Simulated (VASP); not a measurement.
# LiZn (Fd-3m) in VASP: single point with r2SCAN

Aim: the single point of LiZn with r2SCAN.

Program: VASP 6.6.1. These are calculated values, not measurements. Logs are shortened: lines on timing, memory, paths and dates and some standing lists are left out, and cuts for length are marked.

**1. The cell of the first run**

It takes space group Fd-3m (No. 227, cubic). Conventional cell: a = 6.198 Å, b = 6.198 Å, c = 6.198 Å, α = 90.00°, β = 90.00°, γ = 90.00°. Zn (site symmetry -43m) has 4 Zn at 2.68 Å and 10 Li at 2.68 to 3.10 Å within 3.5 Å. Li (site symmetry -43m) has 10 Zn at 2.68 to 3.10 Å and 4 Li at 2.68 Å within 3.5 Å.

**2. Single point, r2SCAN**

Input file POSCAR:

```
LiZn
1.0
    0.0000000000      3.0988630000      3.0988630000
    3.0988630000      0.0000000000      3.0988630000
    3.0988630000      3.0988630000      0.0000000000
Zn Li
2 2
Direct
    0.5000000000      0.5000000000      0.5000000000
    0.7500000000      0.7500000000      0.7500000000
    0.0000000000      0.0000000000      0.0000000000
    0.2500000000      0.2500000000      0.2500000000
```

Input file INCAR.step1:

```
  PREC = Accurate
  ENCUT = 520
  ISMEAR = -1
  SIGMA = 0.1
  LREAL = F
  LASPH = T
  NELM = 60
  NBANDS = 23
  GGA = PE
  ALGO = Normal
  EDIFF = 1E-4
  LWAVE = T
  LCHARG = F
```

Input file INCAR.step2:

```
  PREC = Accurate
  ENCUT = 520
  EDIFF = 1E-6
  ISMEAR = -1
  SIGMA = 0.1
  LREAL = F
  LASPH = T
  NELM = 60
  ALGO = Normal
  ISIF = 2
  LWAVE = F
  LCHARG = F
  METAGGA = R2SCAN
  LMIXTAU = T
  NBANDS = 23
  ISTART = 1
```

Input file KPOINTS:

```
regular mesh
0
Gamma
  9 9 9
```

Potentials or basis: VASP PAW PBE potentials, release 64 (Zn, Li_sv).

Command:

```sh
$ cat potpaw_PBE.64/Zn/POTCAR potpaw_PBE.64/Li_sv/POTCAR > POTCAR
$ cp INCAR.step1 INCAR
$ mpirun -np 1 vasp_std > vasp.out
$ cp INCAR.step2 INCAR
$ mpirun -np 1 vasp_std > vasp.out
```

OUTCAR:

```text
PREC = Accurate
   ENCUT = 520
   EDIFF = 1E-6
   ISMEAR = -1
   LREAL = F
   LASPH = T
   NELM = 60
   ISIF = 2
   METAGGA = R2SCAN
   ISTART = 1

 ion  position               nearest neighbor table
   1  0.500  0.500  0.500-   2 2.68   4 2.68   4 2.68   4 2.68   4 2.68   2 2.68   2 2.68   2 2.68

   2  0.750  0.750  0.750-   1 2.68   3 2.68   1 2.68   1 2.68   1 2.68   3 2.68   3 2.68   3 2.68

   3  0.000  0.000  0.000-   2 2.68   2 2.68   2 2.68   2 2.68
   4  0.250  0.250  0.250-   1 2.68   1 2.68   1 2.68   1 2.68

  LATTYP: Found a face centered cubic cell.
 ALAT       =     6.1977260000

  Lattice vectors:

 A1 = (   0.0000000000,   3.0988630000,   3.0988630000)
 A2 = (   3.0988630000,   0.0000000000,   3.0988630000)
 A3 = (   3.0988630000,   3.0988630000,   0.0000000000)

Analysis of symmetry for initial positions (statically):
=====================================================================
 Subroutine PRICEL returns:
 Original cell was already a primitive cell.

 Routine SETGRP: Setting up the symmetry group for a
 face centered cubic supercell.

 Subroutine GETGRP returns: Found 48 space group operations
 (whereof 24 operations were pure point group operations)
 out of a pool of 48 trial point group operations.

The static configuration has the point symmetry T_d .
 The point group associated with its full space group is O_h .

Analysis of symmetry for dynamics (positions and initial velocities):
=====================================================================
 Subroutine PRICEL returns:
 Original cell was already a primitive cell.

 Routine SETGRP: Setting up the symmetry group for a
 face centered cubic supercell.

 Subroutine GETGRP returns: Found 48 space group operations
 (whereof 24 operations were pure point group operations)
 out of a pool of 48 trial point group operations.

The dynamic configuration has the point symmetry T_d .
 The point group associated with its full space group is O_h .

 Subroutine INISYM returns: Found 48 space group operations
 (whereof 24 operations are pure point group operations),
 and found     1 'primitive' translations

----------------------------------------------------------------------------------------

                                     Primitive cell

  volume of cell :      59.5165
[... 84 lines left out ...]
   PREC   = accura    normal or accurate (medium, high low for compatibility)
   ISTART =      1    job   : 0-new  1-cont  2-samecut
   ICHARG =      0    charge: 1-file 2-atom 10-const
   ISPIN  =      1    spin polarized calculation?
   LNONCOLLINEAR =      F non collinear calculations
   LSORBIT =      F    spin-orbit coupling
   LASPH  =      T    aspherical Exc in radial PAW
   ENCUT  =  520.0 eV  38.22 Ry    6.18 a.u.   8.15  8.15  8.15*2*pi/ulx,y,z
   NELM   =     60;   NELMIN=  2; NELMDL=  0     # of ELM steps
   EDIFF  = 0.1E-05   stopping-criterion for ELM
   LREAL  =      F    real-space projection
   EDIFFG = 0.1E-04   stopping-criterion for IOM
   NSW    =      0    number of steps for IOM
   IBRION =     -1    ionic relax: 0-MD 1-quasi-New 2-CG
   NFREE  =      0    steps in history (QN), initial steepest desc. (CG)
   ISIF   =      2    stress and relaxation
   ISYM   =      2    0-nonsym 1-usesym 2-fastsym
   POTIM  = 0.5000    time-step for ionic-motion
   TEBEG  =    0.0;   TEEND  =   0.0 temperature during run
   PSTRESS=    0.0 pullay stress
   NELECT =      30.0000    total number of electrons
   NUPDOWN=      -1.0000    fix difference up-down
   EMIN   =  10.00;   EMAX   =-10.00  energy-range for DOS
   EFERMI =   0.00;   METHOD = LEGACY
   ISMEAR =    -1;   SIGMA  =   0.10  broadening in eV -4-tet -1-fermi 0-gaus
   EFERMI_NEDOS =   21; number of points for ismear=-14 and -15
   IALGO  =     38    algorithm
   IMIX   =      4    mixing-type and parameters
     AMIX     =   0.40;   BMIX     =  1.00
     AMIX_MAG =   1.60;   BMIX_MAG =  1.00
  volume/ion in A,a.u.               =      14.88       100.41
  Fermi-wavevector in a.u.,A,eV,Ry     =   1.302875  2.462077 23.095675  1.697484
  Thomas-Fermi vector in A             =   2.433915
   LORBIT       =      0    0 simple, 1 ext, 2 COOP (PROOUT), +10 PAW based schemes
   METAGGA = R2SCAN    functional components
   LHFCALC =     F    Hartree Fock is set to
   AEXX    =    0.0000 exact exchange contribution
   IVDW    =     0    specifies the selected vdW correction
   LEPSILON=     F    determine dielectric tensor
   LRPA    =     F    only Hartree local field effects (RPA)
 non-spin polarized calculation
  energy-cutoff  :      520.00
  volume of cell :       59.52
 maximum number of plane-waves:      1639
 NGX is ok and might be reduce to    36
   NGX = 17   NGY = 17   NGZ = 17

 number of electron      30.0000038 magnetization

 Free energy of the ion-electron system (eV)
  ---------------------------------------------------
  ext. energy  EPLUGINS =         0.00000000
  ---------------------------------------------------
  free energy    TOTEN  =       -23.46209705 eV

  energy without entropy =      -23.42825097  energy(sigma->0) =      -23.44517401

 E-fermi :   1.9348     XC(G=0): -10.5758

 val. band max:        1.8976852516   @ k =   0.3333   0.2222   0.1111
 cond. band min:       1.9606679491   @ k =   0.4444   0.2222   0.0000
 fundamental gap:      0.0629826974
 Fermi energy:         1.9347665456

 k-point     1 :       0.0000    0.0000    0.0000
  band No.  band energies     occupation
      1     -45.6849      2.00000
      2     -45.6354      2.00000
      3      -6.0754      2.00000
      4      -5.5952      2.00000
      5      -5.5952      2.00000
      6      -5.5952      2.00000
[... 613 lines left out ...]
     22      14.0228      0.00000
     23      14.5911      0.00000

 [... further k-points ...]
[... 5 lines left out ...]
  --------------------------------------------------------------------------------------
  -------------------------------------------------------------------------------------
  Total       -0.8941274     -0.8941274     -0.8941274      0.0000000      0.0000000     -0.0000000
  in kB      -24.0698214    -24.0698214    -24.0698214      0.0000000      0.0000000     -0.0000000
  external PRESSURE =     -24.0698214 kB  Pullay stress =       0.0000000 kB

 VOLUME and BASIS-vectors are now :
 -----------------------------------------------------------------------------
  energy-cutoff  :      520.00
  volume of cell :       59.52
      direct lattice vectors                 reciprocal lattice vectors
     0.000000000  3.098863000  3.098863000    -0.161349501  0.161349501  0.161349501
     3.098863000  0.000000000  3.098863000     0.161349501 -0.161349501  0.161349501
     3.098863000  3.098863000  0.000000000     0.161349501  0.161349501 -0.161349501

 POSITION                                       TOTAL-FORCE (eV/Angst)
 -----------------------------------------------------------------------------------
      3.09886      3.09886      3.09886         0.000000     -0.000000     -0.000000
      4.64829      4.64829      4.64829        -0.000000      0.000000      0.000000
      0.00000      0.00000      0.00000        -0.000000     -0.000000     -0.000000
      1.54943      1.54943      1.54943        -0.000000     -0.000000     -0.000000
 -----------------------------------------------------------------------------------
    total drift:                                0.000000      0.000000      0.000000

  FREE ENERGIE OF THE ION-ELECTRON SYSTEM (eV)
  ---------------------------------------------------
  free  energy   TOTEN  =       -23.4620970457 eV

  energy  without entropy=      -23.4282509686  energy(sigma->0) =      -23.44517401
```

Wall time 3.8 min (1 thread of AMD EPYC 9R14 (Zen 4), shared host); peak memory 0.2 GiB.

What came out:

| Item | Value |
| --- | --- |
| Free energy | -23.4621 eV |
| Band gap on the k mesh | zero (bands 15 and 16 overlap by 4.76 eV) |

Caveat: the cutoff is under 1.25 times the usual one of these potentials, so pressure, stress and relaxed cells hold a basis-set (Pulay) error; the PAW data sets were made with another functional, which shifts forces and pressure a little.
